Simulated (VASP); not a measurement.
# In4Te3 in VASP: reference runs

Aim: a first look at In4Te3 with PBE, on the cell as given.

All numbers are computed with VASP 6.6.1; they aren't measurements. Logs are shortened: lines on timing, memory, paths and dates and some standing lists are left out, and cuts for length are marked.

**1. The undisturbed crystal**

The cell holds a slab with vacuum, 7 atoms: a = 3.610 Å, b = 3.610 Å, c = 25.830 Å, α = 90.00°, β = 90.00°, γ = 90.00°.

**2. Single point, PBE (the (1 0 0) slab of InTe, cut from the database cell, not relaxed)**

INCAR reads:

```
SYSTEM = In4Te3
PREC = Accurate
ENCUT = 520
EDIFF = 1E-7
ISMEAR = -1
SIGMA = 0.05
LREAL = .False.
LASPH = .True.
NELM = 80
ALGO = Normal
ISIF = 2
LWAVE = .False.
LCHARG = .False.
LDIPOL = .True.
IDIPOL = 3
DIPOL = 0.5 0.5 0.500
GGA = PE
NBANDS = 44
```

KPOINTS reads:

```
Automatic mesh
0
Gamma
  7 7 1
  0 0 0
```

POSCAR reads:

```
In4Te3
1.0
    3.6100000000      0.0000000000      0.0000000000
    0.0000000000      3.6100000000      0.0000000000
    0.0000000000      0.0000000000     25.8300000000
In Te
4 3
Direct
    0.0000000000      0.0000000000      0.2903600465
    0.0000000000      0.0000000000      0.4301200155
    0.0000000000      0.0000000000      0.5698799845
    0.0000000000      0.0000000000      0.7096399535
    0.5000000000      0.5000000000      0.3602400310
    0.5000000000      0.5000000000      0.5000000000
    0.5000000000      0.5000000000      0.6397599690
```

Potentials or basis: VASP PAW PBE potentials, release 64 (In_d, Te).

Run with:

```bash
$ cat potpaw_PBE.64/In_d/POTCAR potpaw_PBE.64/Te/POTCAR > POTCAR
$ mpirun -np 1 vasp_std > vasp.out
```

OUTCAR:

```text
SYSTEM = In4Te3
   PREC = Accurate
   ENCUT = 520
   EDIFF = 1E-7
   ISMEAR = -1
   LREAL = .False.
   LASPH = .True.
   NELM = 80
   ISIF = 2
   GGA = PE

 ion  position               nearest neighbor table
   1  0.000  0.000  0.290-   5 3.13   5 3.13   5 3.13   5 3.13   2 3.61
   2  0.000  0.000  0.430-   5 3.13   6 3.13   5 3.13   6 3.13   5 3.13   6 3.13   5 3.13   6 3.13
                             3 3.61   1 3.61
   3  0.000  0.000  0.570-   6 3.13   7 3.13   6 3.13   7 3.13   6 3.13   7 3.13   6 3.13   7 3.13
                             2 3.61   4 3.61
   4  0.000  0.000  0.710-   7 3.13   7 3.13   7 3.13   7 3.13   3 3.61
   5  0.500  0.500  0.360-   2 3.13   2 3.13   2 3.13   2 3.13   1 3.13   1 3.13   1 3.13   1 3.13
                             6 3.61
   6  0.500  0.500  0.500-   2 3.13   3 3.13   2 3.13   3 3.13   2 3.13   3 3.13   2 3.13   3 3.13
                             5 3.61   7 3.61
   7  0.500  0.500  0.640-   3 3.13   3 3.13   3 3.13   3 3.13   4 3.13   4 3.13   4 3.13   4 3.13
                             6 3.61

  LATTYP: Found a simple tetragonal cell.
 ALAT       =     3.6100000000
 C/A-ratio  =     7.1551246537

  Lattice vectors:

 A1 = (   3.6100000000,   0.0000000000,   0.0000000000)
 A2 = (   0.0000000000,   3.6100000000,   0.0000000000)
 A3 = (   0.0000000000,   0.0000000000,  25.8300000000)

Analysis of symmetry for initial positions (statically):
=====================================================================
 Subroutine PRICEL returns:
 Original cell was already a primitive cell.

 Routine SETGRP: Setting up the symmetry group for a
 simple tetragonal supercell.

 Subroutine GETGRP returns: Found 16 space group operations
 (whereof 16 operations were pure point group operations)
 out of a pool of 16 trial point group operations.

The static configuration has the point symmetry D_4h.

Analysis of symmetry for dynamics (positions and initial velocities):
=====================================================================
 Subroutine PRICEL returns:
 Original cell was already a primitive cell.

 Routine SETGRP: Setting up the symmetry group for a
 simple tetragonal supercell.

 Subroutine GETGRP returns: Found 16 space group operations
 (whereof 16 operations were pure point group operations)
 out of a pool of 16 trial point group operations.

The dynamic configuration has the point symmetry D_4h.

 Subroutine INISYM returns: Found 16 space group operations
 (whereof 16 operations are pure point group operations),
 and found     1 'primitive' translations

----------------------------------------------------------------------------------------

                                     Primitive cell

  volume of cell :     336.6191
[... 99 lines left out ...]
   ISMEAR =    -1;   SIGMA  =   0.05  broadening in eV -4-tet -1-fermi 0-gaus
   EFERMI_NEDOS =   21; number of points for ismear=-14 and -15
   IALGO  =     38    algorithm
   IMIX   =      4    mixing-type and parameters
     AMIX     =   0.40;   BMIX     =  1.00
     AMIX_MAG =   1.60;   BMIX_MAG =  1.00
  volume/ion in A,a.u.               =      48.09       324.52
  Fermi-wavevector in a.u.,A,eV,Ry     =   0.969902  1.832849 12.799138  0.940710
  Thomas-Fermi vector in A             =   2.099993
   LORBIT       =      0    0 simple, 1 ext, 2 COOP (PROOUT), +10 PAW based schemes
   GGA     = PE    functional components
   LHFCALC =     F    Hartree Fock is set to
   AEXX    =    0.0000 exact exchange contribution
   IVDW    =     0    specifies the selected vdW correction
   LEPSILON=     F    determine dielectric tensor
   LRPA    =     F    only Hartree local field effects (RPA)
 non-spin polarized calculation
  energy-cutoff  :      520.00
  volume of cell :      336.62
 maximum number of plane-waves:      9100
 NGX is ok and might be reduce to    28
   NGX = 13   NGY = 13   NGZ = 97

 number of electron      69.9999962 magnetization

 dipolmoment           0.000000      0.000000     -0.000000 electrons x Angstroem

 Free energy of the ion-electron system (eV)
  ---------------------------------------------------
  ext. energy  EPLUGINS =         0.00000000
  ---------------------------------------------------
  free energy    TOTEN  =       -18.83774312 eV

  energy without entropy =      -18.80556450  energy(sigma->0) =      -18.82165381

 E-fermi :   2.6288     XC(G=0):  -6.0201

 val. band max:        2.5470771838   @ k =   0.4286   0.0000   0.0000
 cond. band min:       2.6806131901   @ k =   0.2857   0.0000   0.0000
 fundamental gap:      0.1335360063
 Fermi energy:         2.6287501340

 k-point     1 :       0.0000    0.0000    0.0000
  band No.  band energies     occupation
      1     -12.2428      2.00000
      2     -12.2360      2.00000
      3     -12.2069      2.00000
      4     -12.1351      2.00000
      5     -12.1209      2.00000
      6     -12.1209      2.00000
[... 459 lines left out ...]
     43       5.1217      0.00000
     44       5.5819      0.00000

------------------------ aborting loop because EDIFF is reached ----------------------------------------

 vacuum level on the upper side and lower side of the slab       (xc-potential included)        -0.119        -0.119

  FORCE on cell =-STRESS in cart. coord.  units (eV):
  Direction    XX          YY          ZZ          XY          YZ          ZX
  --------------------------------------------------------------------------------------
  -------------------------------------------------------------------------------------
  Total       11.5429265     11.5429265     11.2503380      0.0000000     -0.0000000     -0.0000000
  in kB       54.9398797     54.9398797     53.5472713      0.0000000     -0.0000000     -0.0000000
  external PRESSURE =      54.4756769 kB  Pullay stress =       0.0000000 kB

 VOLUME and BASIS-vectors are now :
 -----------------------------------------------------------------------------
  energy-cutoff  :      520.00
  volume of cell :      336.62
      direct lattice vectors                 reciprocal lattice vectors
     3.610000000  0.000000000  0.000000000     0.277008310  0.000000000  0.000000000
     0.000000000  3.610000000  0.000000000     0.000000000  0.277008310  0.000000000
     0.000000000  0.000000000 25.830000000     0.000000000  0.000000000  0.038714673

 POSITION                                       TOTAL-FORCE (eV/Angst)
 -----------------------------------------------------------------------------------
      0.00000      0.00000      7.50000        -0.000000     -0.000000     -0.797250
      0.00000      0.00000     11.11000         0.000000     -0.000000      0.057195
      0.00000      0.00000     14.72000         0.000000      0.000000     -0.057195
      0.00000      0.00000     18.33000        -0.000000     -0.000000      0.797250
      1.80500      1.80500      9.30500        -0.000000     -0.000000     -0.398643
      1.80500      1.80500     12.91500        -0.000000     -0.000000      0.000000
      1.80500      1.80500     16.52500         0.000000     -0.000000      0.398643
 -----------------------------------------------------------------------------------
    total drift:                               -0.000000     -0.000000      0.000000

  FREE ENERGIE OF THE ION-ELECTRON SYSTEM (eV)
  ---------------------------------------------------
  free  energy   TOTEN  =       -18.8377431191 eV

  energy  without entropy=      -18.8055645012  energy(sigma->0) =      -18.82165381

 vacuum level on the upper side and lower side of the slab         6.624         6.624
```

stdout:

```text
POSCAR found type information on POSCAR InTe
 POSCAR found :  2 types and       7 ions
 scaLAPACK will be used
 LDA part: xc-table for (Slater+PW92), standard interpolation
 POSCAR, INCAR and KPOINTS ok, starting setup
 FFT: planning ... GRIDC
 FFT: planning ... GRID_SOFT
 FFT: planning ... GRID
 WAVECAR not read
 entering main loop
```

Wall time 2.4 min (1 thread of Intel Xeon 6975P-C (Granite Rapids), shared host); peak memory 0.43 GiB.

Results:

* Free energy: -18.8377 eV
* Largest force: 0.797 eV/Å
* Band gap on the k mesh: none (metal or under the smearing width)

Forces in eV/Å, atoms in the order of the input:
```
In   0.000  0.000 -0.797
In   0.000  0.000  0.057
In   0.000  0.000 -0.057
In   0.000  0.000  0.797
Te   0.000  0.000 -0.399
Te   0.000  0.000  0.000
Te   0.000  0.000  0.399
```

Levels at points of the mesh, in eV from the Fermi level:
```tsv
k point	band 31	band 32	band 33	band 34	band 35	band 36	band 37	band 38	band 39	band 40
(0.00, 0.00, 0.00)	-1.08	-1.08	-0.43	-0.39	-0.39	0.40	1.38	3.10	3.51	3.83
```

Spin-orbit coupling is left out, which matters for the levels of Te.
